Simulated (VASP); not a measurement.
# LuSi2Os2 (I4/mmm) in VASP: single point with r2SCAN

Aim: the single point of LuSi2Os2 with r2SCAN.

Program: VASP 6.6.1. These are calculated values, not measurements. Logs are shortened: lines on timing, memory, paths and dates and some standing lists are left out, and cuts for length are marked.

### 1 The cell of the first run

Symmetry: I4/mmm, No. 139, tetragonal system. The conventional cell has a = 4.079 Å, b = 4.079 Å, c = 9.478 Å, α = 90.00°, β = 90.00°, γ = 90.00°. Os (site symmetry -4m2) has 4 Si at 2.36 Å and 4 Os at 2.88 Å and 4 Lu at 3.13 Å within 3.2 Å. Lu (site symmetry 4/mmm) has 10 Si at 3.12 to 3.55 Å and 8 Os at 3.13 Å and 4 Lu at 4.08 Å within 4.1 Å. Within 3.2 Å of Si (site symmetry 4mm) lie 4 Os at 2.36 Å and 1 Si at 2.37 Å and 4 Lu at 3.12 Å.

### 2 Single point, r2SCAN

POSCAR

```
LuSi2Os2
1.0
    0.0000000000      4.0786440000      0.0000000000
    4.0786440000      0.0000000000      0.0000000000
    2.0393220000      2.0393220000     -4.7389970000
Os Lu Si
2 1 2
Direct
    0.7500000000      0.2500000000      0.5000000000
    0.2500000000      0.7500000000      0.5000000000
    0.0000000000      0.0000000000      0.0000000000
    0.3750000000      0.3750000000      0.2500000000
    0.6250000000      0.6250000000      0.7500000000
```

INCAR.step1

```
SYSTEM = LuSi2Os2
PREC = Accurate ; ENCUT = 520
ISMEAR = -1 ; SIGMA = 0.0156
LREAL = .False. ; LASPH = .True.
NELM = 100 ; NBANDS = 32
GGA = PE ; ALGO = Normal
EDIFF = 1E-4 ; LWAVE = .True.
LCHARG = .False.
```

INCAR.step2

```
SYSTEM = LuSi2Os2
PREC = Accurate ; ENCUT = 520
EDIFF = 1E-6 ; ISMEAR = -1
SIGMA = 0.0156 ; LREAL = .False.
LASPH = .True. ; NELM = 100
ALGO = Normal ; ISIF = 2
LWAVE = .False. ; LCHARG = .True.
METAGGA = R2SCAN ; LMIXTAU = .True.
LELF = .True. ; LVHAR = .True.
NBANDS = 32 ; ISTART = 1
```

KPOINTS

```
Automatic mesh
0
Gamma
  9 9 9
  0 0 0
```

Potentials or basis: VASP PAW PBE potentials, release 64 (Os, Lu, Si).

The run is started by

```
$ cat potpaw_PBE.64/Os/POTCAR potpaw_PBE.64/Lu/POTCAR potpaw_PBE.64/Si/POTCAR > POTCAR
$ cp INCAR.step1 INCAR
$ mpirun -np 1 vasp_std > vasp.out
$ cp INCAR.step2 INCAR
$ mpirun -np 1 vasp_std > vasp.out
```

OUTCAR:

```text
SYSTEM = LuSi2Os2
   PREC = Accurate
   ENCUT = 520
   EDIFF = 1E-6
   ISMEAR = -1
   LREAL = .False.
   LASPH = .True.
   NELM = 100
   ISIF = 2
   METAGGA = R2SCAN
   ISTART = 1

 ion  position               nearest neighbor table
   1  0.750  0.250  0.500-   4 2.36   4 2.36   5 2.36   5 2.36   2 2.88   2 2.88   2 2.88   2 2.88
                             3 3.13   3 3.13   3 3.13   3 3.13
   2  0.250  0.750  0.500-   4 2.36   4 2.36   5 2.36   5 2.36   1 2.88   1 2.88   1 2.88   1 2.88
                             3 3.13   3 3.13   3 3.13   3 3.13
   3  0.000  0.000  0.000-   5 3.12   5 3.12   5 3.12   4 3.12   5 3.12   4 3.12   4 3.12   4 3.12
                             2 3.13   1 3.13   2 3.13   1 3.13   1 3.13   2 3.13   2 3.13   1 3.13
   4  0.375  0.375  0.250-   1 2.36   2 2.36   2 2.36   1 2.36   5 2.37   3 3.12   3 3.12   3 3.12
                             3 3.12
   5  0.625  0.625  0.750-   2 2.36   1 2.36   1 2.36   2 2.36   4 2.37   3 3.12   3 3.12   3 3.12
                             3 3.12

  LATTYP: Found a body centered tetragonal cell.
 ALAT       =     4.0786440000
 C/A-ratio  =     2.3238100702

  Lattice vectors:

 A1 = (  -2.0393220000,   2.0393220000,   4.7389970000)
 A2 = (   2.0393220000,  -2.0393220000,   4.7389970000)
 A3 = (   2.0393220000,   2.0393220000,  -4.7389970000)

Analysis of symmetry for initial positions (statically):
=====================================================================
 Subroutine PRICEL returns:
 Original cell was already a primitive cell.

 Routine SETGRP: Setting up the symmetry group for a
 body centered tetragonal supercell.

 Subroutine GETGRP returns: Found 16 space group operations
 (whereof 16 operations were pure point group operations)
 out of a pool of 16 trial point group operations.

The static configuration has the point symmetry D_4h.

Analysis of symmetry for dynamics (positions and initial velocities):
=====================================================================
 Subroutine PRICEL returns:
 Original cell was already a primitive cell.

 Routine SETGRP: Setting up the symmetry group for a
 body centered tetragonal supercell.

 Subroutine GETGRP returns: Found 16 space group operations
 (whereof 16 operations were pure point group operations)
 out of a pool of 16 trial point group operations.

The dynamic configuration has the point symmetry D_4h.

 Subroutine INISYM returns: Found 16 space group operations
 (whereof 16 operations are pure point group operations),
 and found     1 'primitive' translations

----------------------------------------------------------------------------------------

[... 103 lines left out ...]
   NFREE  =      0    steps in history (QN), initial steepest desc. (CG)
   ISIF   =      2    stress and relaxation
   ISYM   =      2    0-nonsym 1-usesym 2-fastsym
   POTIM  = 0.5000    time-step for ionic-motion
   TEBEG  =    0.0;   TEEND  =   0.0 temperature during run
   PSTRESS=    0.0 pullay stress
   NELECT =      49.0000    total number of electrons
   NUPDOWN=      -1.0000    fix difference up-down
   EMIN   =  10.00;   EMAX   =-10.00  energy-range for DOS
   EFERMI =   0.00;   METHOD = LEGACY
   ISMEAR =    -1;   SIGMA  =   0.02  broadening in eV -4-tet -1-fermi 0-gaus
   EFERMI_NEDOS =   21; number of points for ismear=-14 and -15
   IALGO  =     38    algorithm
   IMIX   =      4    mixing-type and parameters
     AMIX     =   0.40;   BMIX     =  1.00
     AMIX_MAG =   1.60;   BMIX_MAG =  1.00
  volume/ion in A,a.u.               =      15.77       106.40
  Fermi-wavevector in a.u.,A,eV,Ry     =   1.397122  2.640177 26.557872  1.951949
  Thomas-Fermi vector in A             =   2.520409
   LORBIT       =      0    0 simple, 1 ext, 2 COOP (PROOUT), +10 PAW based schemes
   METAGGA = R2SCAN    functional components
   LHFCALC =     F    Hartree Fock is set to
   AEXX    =    0.0000 exact exchange contribution
   IVDW    =     0    specifies the selected vdW correction
   LEPSILON=     F    determine dielectric tensor
   LRPA    =     F    only Hartree local field effects (RPA)
 non-spin polarized calculation
  energy-cutoff  :      520.00
  volume of cell :       78.83
 maximum number of plane-waves:      2155
   NGX = 15   NGY = 15   NGZ = 21

 number of electron      48.9999990 magnetization

 Free energy of the ion-electron system (eV)
  ---------------------------------------------------
  ext. energy  EPLUGINS =         0.00000000
  ---------------------------------------------------
  free energy    TOTEN  =      -165.30809577 eV

  energy without entropy =     -165.30553459  energy(sigma->0) =     -165.30681518

 E-fermi :   7.3694     XC(G=0): -13.3237

 val. band max:        7.3693252746   @ k =  -0.1111   0.0000   0.1111
 cond. band min:       7.3776096754   @ k =  -0.1111  -0.1111   0.1111
 fundamental gap:      0.0082844008
 Fermi energy:         7.3694147921

 k-point     1 :       0.0000    0.0000    0.0000
  band No.  band energies     occupation
      1     -50.3371      2.00000
      2     -20.3970      2.00000
      3     -20.3967      2.00000
      4     -20.2692      2.00000
      5      -4.8858      2.00000
      6      -1.0713      2.00000
[... 829 lines left out ...]
     31      12.7511      0.00000
     32      12.8229      0.00000

 [... further k-points ...]

------------------------ aborting loop because EDIFF is reached ----------------------------------------

  FORCE on cell =-STRESS in cart. coord.  units (eV):
  Direction    XX          YY          ZZ          XY          YZ          ZX
  --------------------------------------------------------------------------------------
  -------------------------------------------------------------------------------------
  Total        4.0335333      4.0335333      2.6302059      0.0000000      0.0000000      0.0000000
  in kB       81.9743903     81.9743903     53.4542572      0.0000000      0.0000000      0.0000000
  external PRESSURE =      72.4676792 kB  Pullay stress =       0.0000000 kB

 VOLUME and BASIS-vectors are now :
 -----------------------------------------------------------------------------
  energy-cutoff  :      520.00
  volume of cell :       78.83
      direct lattice vectors                 reciprocal lattice vectors
     0.000000000  4.078644000  0.000000000     0.000000000  0.245179525  0.105507558
     4.078644000  0.000000000  0.000000000     0.245179525  0.000000000  0.105507558
     2.039322000  2.039322000 -4.738997000     0.000000000  0.000000000 -0.211015116

 POSITION                                       TOTAL-FORCE (eV/Angst)
 -----------------------------------------------------------------------------------
      2.03932      4.07864     -2.36950         0.000000     -0.000000     -0.000000
      4.07864      2.03932     -2.36950         0.000000      0.000000      0.000000
      0.00000      0.00000      0.00000        -0.000000     -0.000000      0.000000
      2.03932      2.03932     -1.18475        -0.000000     -0.000000      0.051422
      4.07864      4.07864     -3.55425         0.000000      0.000000     -0.051422
 -----------------------------------------------------------------------------------
    total drift:                                0.000000     -0.000000     -0.000000

  FREE ENERGIE OF THE ION-ELECTRON SYSTEM (eV)
  ---------------------------------------------------
  free  energy   TOTEN  =      -165.3080957718 eV

  energy  without entropy=     -165.3055345880  energy(sigma->0) =     -165.30681518
```

OUTCAR.step1:

```text
SYSTEM = LuSi2Os2
   PREC = Accurate
   ENCUT = 520
   ISMEAR = -1
   LREAL = .False.
   LASPH = .True.
[... 1077 lines left out ...]
      0.00000      0.00000      0.00000         0.000000     -0.000000      0.000000
      2.03932      2.03932     -1.18475        -0.000000     -0.000000      0.379354
      4.07864      4.07864     -3.55425         0.000000      0.000000     -0.379354
 -----------------------------------------------------------------------------------
    total drift:                                0.000000     -0.000000     -0.000000

  FREE ENERGIE OF THE ION-ELECTRON SYSTEM (eV)
  ---------------------------------------------------
  free  energy   TOTEN  =       -41.0956445022 eV

  energy  without entropy=      -41.0928958087  energy(sigma->0) =      -41.09427016
```

OSZICAR.step1:

```text
N       E                     dE             d eps       ncg     rms          rms(c)
DAV:   1     0.302225036062E+03    0.30223E+03   -0.19971E+04  7120   0.428E+03
DAV:   2    -0.165502881161E+01   -0.30388E+03   -0.28514E+03  5704   0.668E+02
DAV:   3    -0.403435043991E+02   -0.38688E+02   -0.36288E+02  5664   0.139E+02
DAV:   4    -0.429472453777E+02   -0.26037E+01   -0.25749E+01  6840   0.373E+01
DAV:   5    -0.430770111966E+02   -0.12977E+00   -0.12964E+00  7240   0.664E+00    0.255E+01
DAV:   6    -0.414890310187E+02    0.15880E+01   -0.54223E+00  7784   0.283E+01    0.970E+00
DAV:   7    -0.411874888486E+02    0.30154E+00   -0.13613E+00  8104   0.244E+01    0.614E+00
DAV:   8    -0.410991832831E+02    0.88306E-01   -0.44981E-01  7752   0.806E+00    0.770E-01
DAV:   9    -0.410961701398E+02    0.30131E-02   -0.32256E-02  7760   0.184E+00    0.321E-01
DAV:  10    -0.410956449575E+02    0.52518E-03   -0.58180E-03  7080   0.513E-01    0.200E-01
DAV:  11    -0.410956445022E+02    0.45533E-06   -0.86066E-04  6904   0.269E-01
   1 F= -.41095645E+02 E0= -.41094270E+02  d E =-.274869E-02
```

It took 7.9 min on 1 thread of Intel Xeon Platinum 8488C (Sapphire Rapids), shared host; peak memory 0.35 GiB.

What came out:

* Free energy: -165.3081 eV
* Pressure: 7.2 GPa
* Largest force: 0.051 eV/Å
* Band gap on the k mesh: zero (an odd number of electrons rules out a gap without spin polarisation)

Forces on the atoms (eV/Å):
```
Os   0.000  0.000  0.000
Os   0.000  0.000  0.000
Lu   0.000  0.000  0.000
Si   0.000  0.000  0.051
Si   0.000  0.000 -0.051
```

Caveat: the cell stands under pressure; the PAW data sets were made with another functional, which shifts forces and pressure a little; spin-orbit coupling is left out, which moves the levels of the heavy elements.
